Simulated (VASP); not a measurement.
# LaBi2ClO4 (P4/mmm) in VASP: notebook

LaBi2ClO4 is run at these levels: PBEsol; tasks: single point.

All numbers are computed with VASP 6.6.1; they aren't measurements. Logs are shortened: lines on timing, memory, paths and dates and some standing lists are left out, and cuts for length are marked.

## 1. The cell of the first run

It takes space group P4/mmm (No. 123, tetragonal). The conventional cell has a = 3.880 Å, b = 3.880 Å, c = 9.077 Å, α = 90.00°, β = 90.00°, γ = 90.00°. Within 3.2 Å of La (site symmetry 4/mmm) lie 8 O at 2.43 Å. Within 2.9 Å of Bi (site symmetry 4mm) lie 4 O at 2.21 Å. Cl (site symmetry 4/mmm) has 8 Bi at 3.40 Å and 8 O at 3.63 Å and 4 Cl at 3.88 Å and 2 La at 4.54 Å within 4.6 Å. O (site symmetry 2mm) has 2 Bi at 2.21 Å and 2 La at 2.43 Å and 5 O at 2.74 to 2.93 Å within 3.0 Å.

## 2. Single point, PBEsol

File INCAR:

```
ALGO = Normal
EDIFF = 1E-6
ENCUT = 520
GGA = PS
ISIF = 2
ISMEAR = 0
LASPH = True
LCHARG = False
LREAL = False
LWAVE = False
NBANDS = 46
NELM = 60
PREC = Accurate
SIGMA = 0.01
```

File KPOINTS:

```
k-points
0
Gamma
  6 6 4
```

File POSCAR:

```
LaBi2ClO4
1.0
    3.8795566511      0.0000000000      0.0000000000
    0.0000000000      3.8795566511      0.0000000000
    0.0000000000      0.0000000000      9.0773514440
La Bi Cl O
1 2 1 4
Direct
    0.0000000000      0.0000000000      0.0000000000
    0.5000000000      0.5000000000      0.2783770000
    0.5000000000      0.5000000000      0.7216230000
    0.0000000000      0.0000000000      0.5000000000
    0.0000000000      0.5000000000      0.1616560000
    0.0000000000      0.5000000000      0.8383440000
    0.5000000000      0.0000000000      0.1616560000
    0.5000000000      0.0000000000      0.8383440000
```

Potentials or basis: VASP PAW PBE potentials, release 64 (La, Bi_d, Cl, O).

Command:

```bash
> cat potpaw_PBE.64/La/POTCAR potpaw_PBE.64/Bi_d/POTCAR potpaw_PBE.64/Cl/POTCAR potpaw_PBE.64/O/POTCAR > POTCAR
> mpirun -np 1 vasp_std > vasp.out
```

OUTCAR:

```text
EDIFF = 1E-6
   ENCUT = 520
   GGA = PS
   ISIF = 2
   ISMEAR = 0
   LASPH = True
   LREAL = False
   NELM = 60
   PREC = Accurate

 ion  position               nearest neighbor table
   1  0.000  0.000  0.000-   5 2.43   6 2.43   7 2.43   8 2.43   5 2.43   6 2.43   7 2.43   8 2.43
                             2 3.73   3 3.73   2 3.73   3 3.73   2 3.73   3 3.73   2 3.73   3 3.73
   2  0.500  0.500  0.278-   5 2.21   7 2.21   7 2.21   5 2.21   1 3.73   1 3.73   1 3.73   1 3.73

   3  0.500  0.500  0.722-   6 2.21   8 2.21   8 2.21   6 2.21   1 3.73   1 3.73   1 3.73   1 3.73

   4  0.000  0.000  0.500-
   5  0.000  0.500  0.162-   2 2.21   2 2.21   1 2.43   1 2.43
   6  0.000  0.500  0.838-   3 2.21   3 2.21   1 2.43   1 2.43
   7  0.500  0.000  0.162-   2 2.21   2 2.21   1 2.43   1 2.43
   8  0.500  0.000  0.838-   3 2.21   3 2.21   1 2.43   1 2.43

  LATTYP: Found a simple tetragonal cell.
 ALAT       =     3.8795566511
 C/A-ratio  =     2.3397909247

  Lattice vectors:

 A1 = (   3.8795566511,   0.0000000000,   0.0000000000)
 A2 = (   0.0000000000,   3.8795566511,   0.0000000000)
 A3 = (   0.0000000000,   0.0000000000,   9.0773514440)

Analysis of symmetry for initial positions (statically):
=====================================================================
 Subroutine PRICEL returns:
 Original cell was already a primitive cell.

 Routine SETGRP: Setting up the symmetry group for a
 simple tetragonal supercell.

 Subroutine GETGRP returns: Found 16 space group operations
 (whereof 16 operations were pure point group operations)
 out of a pool of 16 trial point group operations.

The static configuration has the point symmetry D_4h.

Analysis of symmetry for dynamics (positions and initial velocities):
=====================================================================
 Subroutine PRICEL returns:
 Original cell was already a primitive cell.

 Routine SETGRP: Setting up the symmetry group for a
 simple tetragonal supercell.

 Subroutine GETGRP returns: Found 16 space group operations
 (whereof 16 operations were pure point group operations)
 out of a pool of 16 trial point group operations.

The dynamic configuration has the point symmetry D_4h.

 Subroutine INISYM returns: Found 16 space group operations
 (whereof 16 operations are pure point group operations),
 and found     1 'primitive' translations

----------------------------------------------------------------------------------------

                                     Primitive cell

  volume of cell :     136.6229

  direct lattice vectors                    reciprocal lattice vectors
     3.879556651  0.000000000  0.000000000     0.257761412  0.000000000  0.000000000
     0.000000000  3.879556651  0.000000000     0.000000000  0.257761412  0.000000000
     0.000000000  0.000000000  9.077351444     0.000000000  0.000000000  0.110164293

  length of vectors
     3.879556651  3.879556651  9.077351444     0.257761412  0.257761412  0.110164293

  position of ions in fractional coordinates (direct lattice)
     0.000000000  0.000000000  0.000000000
     0.500000000  0.500000000  0.278377000
     0.500000000  0.500000000  0.721623000
     0.000000000  0.000000000  0.500000000
     0.000000000  0.500000000  0.161656000
     0.000000000  0.500000000  0.838344000
     0.500000000  0.000000000  0.161656000
     0.500000000  0.000000000  0.838344000

  ion indices of the primitive-cell ions
   primitive index   ion index
                 1           1
                 2           2
                 3           3
                 4           4
                 5           5
                 6           6
                 7           7
                 8           8

----------------------------------------------------------------------------------------

 KPOINTS: k-points

Automatic generation of k-mesh.
 Grid dimensions read from file:
 generate k-points for:    6    6    4

 Generating k-lattice:

  Cartesian coordinates                     Fractional coordinates (reciprocal lattice)
     0.042960235  0.000000000  0.000000000     0.166666667  0.000000000  0.000000000
     0.000000000  0.042960235  0.000000000     0.000000000  0.166666667  0.000000000
     0.000000000  0.000000000  0.027541073     0.000000000  0.000000000  0.250000000

  Length of vectors
     0.042960235  0.042960235  0.027541073

  Shift w.r.t. Gamma in fractional coordinates (k-lattice)
     0.000000000  0.000000000  0.000000000

 Subroutine IBZKPT returns following result:
 ===========================================

 Found     30 irreducible k-points:

 Following reciprocal coordinates:
            Coordinates               Weight
  0.000000  0.000000  0.000000      1.000000
  0.166667  0.000000  0.000000      4.000000
  0.333333  0.000000  0.000000      4.000000
  0.500000  0.000000  0.000000      2.000000
  0.166667  0.166667  0.000000      4.000000
  0.333333  0.166667  0.000000      8.000000
[... 16 lines left out ...]
  0.333333  0.000000  0.500000      4.000000
  0.500000  0.000000  0.500000      2.000000
 [... further k-points ...]
   k-points           NKPTS =     30   k-points in BZ     NKDIM =     30   number of bands    NBANDS=     46
   number of dos      NEDOS =    301   number of ions     NIONS =      8
   total plane-waves  NPLWV =  63000
   dimension x,y,z NGX =    30 NGY =   30 NGZ =   70
   dimension x,y,z NGXF=    60 NGYF=   60 NGZF=  140
   ions per type =               1   2   1   4
   NGX,Y,Z   is equivalent  to a cutoff of  12.86, 12.86, 12.82 a.u.
   NGXF,Y,Z  is equivalent  to a cutoff of  25.71, 25.71, 25.64 a.u.
 SYSTEM =  unknown system
   PREC   = accura    normal or accurate (medium, high low for compatibility)
   ISTART =      0    job   : 0-new  1-cont  2-samecut
   ICHARG =      2    charge: 1-file 2-atom 10-const
   ISPIN  =      1    spin polarized calculation?
   LNONCOLLINEAR =      F non collinear calculations
   LSORBIT =      F    spin-orbit coupling
   LASPH  =      T    aspherical Exc in radial PAW
   ENCUT  =  520.0 eV  38.22 Ry    6.18 a.u.   7.21  7.21 16.88*2*pi/ulx,y,z
   NELM   =     60;   NELMIN=  2; NELMDL= -5     # of ELM steps
   EDIFF  = 0.1E-05   stopping-criterion for ELM
   LREAL  =      F    real-space projection
   EDIFFG = 0.1E-04   stopping-criterion for IOM
   NSW    =      0    number of steps for IOM
   IBRION =     -1    ionic relax: 0-MD 1-quasi-New 2-CG
   NFREE  =      0    steps in history (QN), initial steepest desc. (CG)
   ISIF   =      2    stress and relaxation
   ISYM   =      2    0-nonsym 1-usesym 2-fastsym
   POTIM  = 0.5000    time-step for ionic-motion
   TEBEG  =    0.0;   TEEND  =   0.0 temperature during run
   PSTRESS=    0.0 pullay stress
   NELECT =      72.0000    total number of electrons
   NUPDOWN=      -1.0000    fix difference up-down
   EMIN   =  10.00;   EMAX   =-10.00  energy-range for DOS
   EFERMI =   0.00;   METHOD = LEGACY
   ISMEAR =     0;   SIGMA  =   0.01  broadening in eV -4-tet -1-fermi 0-gaus
   EFERMI_NEDOS =   21; number of points for ismear=-14 and -15
   IALGO  =     38    algorithm
   IMIX   =      4    mixing-type and parameters
     AMIX     =   0.40;   BMIX     =  1.00
     AMIX_MAG =   1.60;   BMIX_MAG =  1.00
  volume/ion in A,a.u.               =      17.08       115.25
  Fermi-wavevector in a.u.,A,eV,Ry     =   1.322344  2.498868 23.791072  1.748594
  Thomas-Fermi vector in A             =   2.452032
   LORBIT       =      0    0 simple, 1 ext, 2 COOP (PROOUT), +10 PAW based schemes
   GGA     = PS    functional components
   LHFCALC =     F    Hartree Fock is set to
   AEXX    =    0.0000 exact exchange contribution
   IVDW    =     0    specifies the selected vdW correction
   LEPSILON=     F    determine dielectric tensor
   LRPA    =     F    only Hartree local field effects (RPA)
 non-spin polarized calculation
 Gauss-broadening in eV      SIGMA  =   0.01
  energy-cutoff  :      520.00
  volume of cell :      136.62
 maximum number of plane-waves:      3704
 NGX is ok and might be reduce to    30
   NGX = 15   NGY = 15   NGZ = 33

 number of electron      71.9999990 magnetization

 Free energy of the ion-electron system (eV)
  ---------------------------------------------------
  ext. energy  EPLUGINS =         0.00000000
  ---------------------------------------------------
  free energy    TOTEN  =       -52.99764441 eV

  energy without entropy =      -52.99764441  energy(sigma->0) =      -52.99764441

 E-fermi :   5.5118     XC(G=0): -10.6208

 val. band max:        5.4539161875   @ k =   0.5000   0.0000   0.5000
 cond. band min:       6.7065312577   @ k =   0.0000   0.0000   0.0000
 fundamental gap:      1.2526150702
 Fermi energy:         5.5117708874

 k-point     1 :       0.0000    0.0000    0.0000
  band No.  band energies     occupation
      1     -23.8426      2.00000
      2     -16.4960      2.00000
      3     -16.4921      2.00000
      4     -16.3212      2.00000
      5     -16.3066      2.00000
      6     -16.2968      2.00000
[... 38 lines left out ...]
     45      11.7123      0.00000
     46      11.7527      0.00000

 k-point     2 :       0.1667    0.0000    0.0000
  band No.  band energies     occupation
      1     -23.8192      2.00000
      2     -16.4798      2.00000
      3     -16.4748      2.00000
      4     -16.3335      2.00000
      5     -16.3297      2.00000
      6     -16.2960      2.00000
[... 38 lines left out ...]
     45      11.5807      0.00000
     46      11.6721      0.00000

 k-point     3 :       0.3333    0.0000    0.0000
  band No.  band energies     occupation
      1     -23.7716      2.00000
      2     -16.4480      2.00000
      3     -16.4452      2.00000
      4     -16.3732      2.00000
      5     -16.3706      2.00000
      6     -16.2942      2.00000
[... 38 lines left out ...]
     45      11.5341      0.00000
     46      11.5760      0.00000

 k-point     4 :       0.5000    0.0000    0.0000
  band No.  band energies     occupation
      1     -23.7474      2.00000
      2     -16.4339      2.00000
      3     -16.4232      2.00000
      4     -16.4010      2.00000
      5     -16.3928      2.00000
      6     -16.2932      2.00000
[... 920 lines left out ...]
     45      11.6769      0.00000
     46      11.6911      0.00000

 k-point    23 :       0.3333    0.0000    0.5000
  band No.  band energies     occupation
      1     -23.7716      2.00000
      2     -16.4477      2.00000
      3     -16.4460      2.00000
      4     -16.3784      2.00000
      5     -16.3650      2.00000
      6     -16.2935      2.00000
[... 38 lines left out ...]
     45      11.5504      0.00000
     46      11.6966      0.00000

 k-point    24 :       0.5000    0.0000    0.5000
  band No.  band energies     occupation
      1     -23.7474      2.00000
      2     -16.4392      2.00000
      3     -16.4180      2.00000
      4     -16.3983      2.00000
      5     -16.3957      2.00000
      6     -16.2928      2.00000
[... 38 lines left out ...]
     45      11.4233      0.00000
     46      11.4869      0.00000

 [... further k-points ...]

------------------------ aborting loop because EDIFF is reached ----------------------------------------

  FORCE on cell =-STRESS in cart. coord.  units (eV):
  Direction    XX          YY          ZZ          XY          YZ          ZX
  --------------------------------------------------------------------------------------
  -------------------------------------------------------------------------------------
  Total        5.0128698      5.0128698      3.7538557      0.0000000     -0.0000000      0.0000000
  in kB       58.7859657     58.7859657     44.0214971      0.0000000     -0.0000000      0.0000000
  external PRESSURE =      53.8644762 kB  Pullay stress =       0.0000000 kB

 VOLUME and BASIS-vectors are now :
 -----------------------------------------------------------------------------
  energy-cutoff  :      520.00
  volume of cell :      136.62
      direct lattice vectors                 reciprocal lattice vectors
     3.879556651  0.000000000  0.000000000     0.257761412  0.000000000  0.000000000
     0.000000000  3.879556651  0.000000000     0.000000000  0.257761412  0.000000000
     0.000000000  0.000000000  9.077351444     0.000000000  0.000000000  0.110164293

 POSITION                                       TOTAL-FORCE (eV/Angst)
 -----------------------------------------------------------------------------------
      0.00000      0.00000      0.00000         0.000000     -0.000000      0.000000
      1.93978      1.93978      2.52693        -0.000000     -0.000000      0.991775
      1.93978      1.93978      6.55043         0.000000      0.000000     -0.991775
      0.00000      0.00000      4.53868         0.000000     -0.000000      0.000000
      0.00000      1.93978      1.46741         0.000000     -0.000000      0.032830
      0.00000      1.93978      7.60994        -0.000000     -0.000000     -0.032830
      1.93978      0.00000      1.46741         0.000000     -0.000000      0.032830
      1.93978      0.00000      7.60994         0.000000     -0.000000     -0.032830
 -----------------------------------------------------------------------------------
    total drift:                                0.000000      0.000000     -0.000000

  FREE ENERGIE OF THE ION-ELECTRON SYSTEM (eV)
  ---------------------------------------------------
  free  energy   TOTEN  =       -52.9976444130 eV

  energy  without entropy=      -52.9976444130  energy(sigma->0) =      -52.99764441
```

Run time: 2.8 min. Hardware: 1 thread of AMD EPYC 9R45 (Zen 5), shared host; peak memory 0.33 GiB.

What came out:

```
Free energy            : -52.9976 eV
Pressure               : 5.4 GPa
Largest force          : 0.992 eV/Å
Band gap on the k mesh : 1.25 eV (least direct gap 1.76 eV)
```

Forces on the atoms (eV/Å):
```
La   0.000  0.000  0.000
Bi   0.000  0.000  0.992
Bi   0.000  0.000 -0.992
Cl   0.000  0.000  0.000
O    0.000  0.000  0.033
O    0.000  0.000 -0.033
O    0.000  0.000  0.033
O    0.000  0.000 -0.033
```

Caveat: the cell stands under pressure; the PAW data sets were made with another functional, which shifts forces and pressure a little; spin-orbit coupling is left out, which moves the levels of the heavy elements. A k mesh can miss the band edges.

(Continued in part 2 of 2.)
